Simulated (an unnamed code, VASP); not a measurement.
# BN in two plane-wave programs, part 2 of 2

Wanted: the spread between two codes on one cell, functional and k mesh. The cell is taken from a series of runs on this material, whose earlier steps may have relaxed, scaled, displaced or heated it; both programs get it as it stands.

VASP 6.6.1 and the unnamed code.

So far. Step 3 (unnamed code: single point, PBE, pair 1): The run ends at a pressure of 36.03 GPa. Step 5 (VASP: single point, PBE, pair 2): The run ends at a pressure of 48.02 GPa.

### Step 6. The unnamed code: single point, PBE, pair 2

Level of this step: the unnamed code beside VASP: Kohn-Sham DFT, plane waves, PBE (unnamed code).

The same cell, functional and mesh now go to the unnamed code, which takes its cutoff from its data sets.

The cell is taken from a series of runs on this material, whose earlier steps may have relaxed, scaled, displaced or heated it; both programs get it as it stands.

input.yaml

```yaml
crystal:
  lattice:
    - [0.0, 1.7495081177, 1.7495081177]
    - [1.7495081177, 0.0, 1.7495081177]
    - [1.7495081177, 1.7495081177, 0.0]
  atoms:
    - { symbol: B, position: [0.0, 0.0, 0.0] }
    - { symbol: "N", position: [0.25, 0.25, 0.25] }
kpoints:
  mp_grid: { grid: [12, 12, 12] }
hamiltonian:
  xc: pbe
  pseudopotentials: { kind: paw, paw: { folder: soft_1 } }
scf:
  occupations: { method: fixed }
output:
  forces: true
  stress: true
  eigenvalues: true
```

Launch:

```
$ dft run input.yaml --threads 4 --pin off --max-ram 10240MiB --backend cpu --events-out ev --progress --plain --runs-dir out
```

Numbers of over 12 decimals in the logs are rounded to 6 here.

Output:

```text
[...]
Crystal: 2 atoms, lattice volume = 10.710 Å³
Basis set: ecut = 420 eV, 181 PW (Γ), exchange–correlation on 36×36×36 points (8 copies of the dense FFT grid, shifted against one another)
Bands: 8, of which v1, the nominal top of the filled ones, is band 4 counted from 1 (3 counted from 0)
Symmetry: 24 space group operations
[...]
k-points: 72 of 1728 (time reversal used)
[...]
Free energy (F): -542.117992 eV
[...]
Internal energy: -542.117992 eV  (E = F + TS)
E sigma→0 (E₀):  -542.117992 eV
Fermi energy:    12.810157 eV
[...]
--- Stress (GPa, compression-positive) ---
       47.394950      -0.000000      -0.000000
        0.000000      47.394950       0.000000
       -0.000000       0.000000      47.394950
  P = ⅓ Tr σ = 47.3950 GPa (473.950 kbar)
--- Band table (eV; the first three rows and the last of 72) ---
[...]
[key lines of the parts left out:]
SCF converged after 7 iterations
```

Elapsed: 0.29 s, on 4 threads of Arm Neoverse V2, shared host; peak memory 0.24 GiB.

The run ends at a pressure of 47.39 GPa.

### Step 7. Comparison

Both answers:

| quantity | unnamed code | VASP | difference |
| --- | --- | --- | --- |
| pressure (GPa) | 47.39 | 48.02 | -0.63 |
| gap on the k mesh (eV) | 4.566 | 4.556 | +0.009 |

A gap on the mesh is an upper bound, since the band edges may lie between its points.

### Step 8. VASP: single point, PBE, pair 3

A single point takes one fixed geometry, so differences don't come from the geometry; what else differs is listed under the comparison. The cell compared in this pair holds 11.66 Å³, against 10.71 Å³ for the pair before.

INCAR

```
SYSTEM = BN
PREC = Accurate
ENCUT = 600
EDIFF = 1E-06
NELM = 120
ISMEAR = 0
SIGMA = 0.01
LREAL = .FALSE.
ALGO = Normal
GGA = PE
NBANDS = 10
LORBIT = 11
LWAVE = .FALSE.
LCHARG = .FALSE.
ISIF = 2
LASPH = .TRUE.
GGA_COMPAT = .FALSE.
EFERMI = MIDGAP
```

POSCAR

```
BN
1.0
    0.0000000000      1.7998811032      1.7998811032
    1.7998811032      0.0000000000      1.7998811032
    1.7998811032      1.7998811032      0.0000000000
B N
1 1
Direct
    0.0000000000      0.0000000000      0.0000000000
    0.2500000000      0.2500000000      0.2500000000
```

KPOINTS

```
Automatic mesh
0
Gamma
12 12 12
0 0 0
```

The projector-augmented-wave data sets are B and N (PBE family, release 64).

Launch:

```
$ mpirun -np 1 vasp_std
```

Output:

```text
[... set-up lines as in an earlier step ...]
 entering main loop
       N       E                     dE             d eps       ncg     rms          rms(c)
DAV:   1     0.140335171624E+02    0.14034E+02   -0.53571E+03  1480   0.882E+02
DAV:   2    -0.178504265283E+02   -0.31884E+02   -0.31030E+02  1748   0.196E+02
DAV:   3    -0.184328300683E+02   -0.58240E+00   -0.58176E+00  1704   0.233E+01
DAV:   4    -0.184336110826E+02   -0.78101E-03   -0.78099E-03  1588   0.907E-01
[...]
DAV:  10    -0.174478662414E+02   -0.75982E-04   -0.11193E-04  1594   0.102E-01    0.152E-02
DAV:  11    -0.174478711391E+02   -0.48977E-05   -0.83814E-06  1694   0.256E-02    0.935E-03
DAV:  12    -0.174478711656E+02   -0.26542E-07   -0.15153E-06   956   0.966E-03
   1 F= -.17447871E+02 E0= -.17447871E+02  d E =0.000000E+00
```

OUTCAR, selected parts (step 8):

```text
  Total        0.5835168      0.5835168      0.5835168     -0.0000000      0.0000000      0.0000000
  in kB       80.1682680     80.1682680     80.1682680     -0.0000000      0.0000000      0.0000000
  external PRESSURE =      80.1682680 kB  Pullay stress =       0.0000000 kB

 POSITION                                       TOTAL-FORCE (eV/Angst)
 -----------------------------------------------------------------------------------
      0.00000      0.00000      0.00000        -0.000000     -0.000000     -0.000000
      0.89994      0.89994      0.89994         0.000000      0.000000      0.000000
 -----------------------------------------------------------------------------------
    total drift:                                0.000000      0.000000      0.000000

  FREE ENERGIE OF THE ION-ELECTRON SYSTEM (eV)
  ---------------------------------------------------
  free  energy   TOTEN  =       -17.4478711656 eV

  energy  without entropy=      -17.4478711656  energy(sigma->0) =      -17.44787117

[... 1 part as in an earlier step ...]

[... 2 further parts left out ...]
[key lines of the parts left out:]
E-fermi :   9.7959
```

The run ends at a pressure of 8.02 GPa.

### Step 9. The unnamed code: single point, PBE, pair 3

The same cell, functional and mesh now go to the unnamed code, which takes its cutoff from its data sets.

The cell is taken from a series of runs on this material, whose earlier steps may have relaxed, scaled, displaced or heated it; both programs get it as it stands.

input.yaml, the sections that differ from step 6:

```yaml
crystal:
  lattice:
    - [0.0, 1.7998811032, 1.7998811032]
    - [1.7998811032, 0.0, 1.7998811032]
    - [1.7998811032, 1.7998811032, 0.0]
  atoms:
    - { symbol: B, position: [0.0, 0.0, 0.0] }
    - { symbol: "N", position: [0.25, 0.25, 0.25] }
# kpoints, hamiltonian, scf, output: as in step 6
```

Launch:

```
$ dft run input.yaml --threads 4 --pin off --max-ram 10240MiB --backend cpu --events-out ev --progress --plain --runs-dir out
```

Output:

```text
[...]
Crystal: 2 atoms, lattice volume = 11.662 Å³
Basis set: ecut = 420 eV, 259 PW (Γ), exchange–correlation on 36×36×36 points (8 copies of the dense FFT grid, shifted against one another)
Bands: 8, of which v1, the nominal top of the filled ones, is band 4 counted from 1 (3 counted from 0)
Symmetry: 24 space group operations
[...]
k-points: 72 of 1728 (time reversal used)
[...]
Free energy (F): -542.274411 eV
[...]
Internal energy: -542.274411 eV  (E = F + TS)
E sigma→0 (E₀):  -542.274411 eV
Fermi energy:    11.374150 eV
[...]
--- Stress (GPa, compression-positive) ---
        7.768657       0.000000       0.000000
        0.000000       7.768657       0.000000
        0.000000       0.000000       7.768657
  P = ⅓ Tr σ = 7.7687 GPa (77.687 kbar)
--- Band table (eV; the first three rows and the last of 72) ---
[...]
[key lines of the parts left out:]
SCF converged after 7 iterations
```

It took 0.3 s on 4 threads of Arm Neoverse V2, shared host; peak memory 0.25 GiB.

The run ends at a pressure of 7.77 GPa.

### Step 10. Side by side

The two programs side by side:

| quantity | unnamed code | VASP | difference |
| --- | --- | --- | --- |
| pressure (GPa) | 7.77 | 8.02 | -0.25 |
| gap on the k mesh (eV) | 4.480 | 4.473 | +0.008 |

A gap on the mesh is an upper bound, since the band edges may lie between its points.

### Step 11. Summary of results

| Quantity | Value |
| --- | --- |
| difference in gap on the k mesh (single point, PBE, pair 1) | 0.0080 eV |
| difference in pressure (single point, PBE, pair 1) | -0.52 GPa |
| difference in gap on the k mesh (single point, PBE, pair 2) | 0.0094 eV |
| difference in pressure (single point, PBE, pair 2) | -0.63 GPa |
| difference in gap on the k mesh (single point, PBE, pair 3) | 0.0077 eV |

In words: The difference in pressure is -0.63 GPa (single point, PBE, pair 2), within the 1 GPa picked in this series as the mark of a large difference. 5 further pairs of this series are not shown here. Such differences can come from data sets, numerical settings and the points named under the comparisons, not from the functional's error against experiment.

[Lines on the potential files, build, host, timing and source positions are cut from VASP's logs without a mark.]

[Logs are printed without paths, hosts, clocks, repeated set-up lines and the standing remarks that a program may print on its own settings, such as how far it seeks lower states.]

[Hosts, paths, dates, database ids (printed as entryN), source tags and the programs' standing remarks are cut or masked in the printed files.]

[VASP runs that did not converge can be left out without a line of their own.]
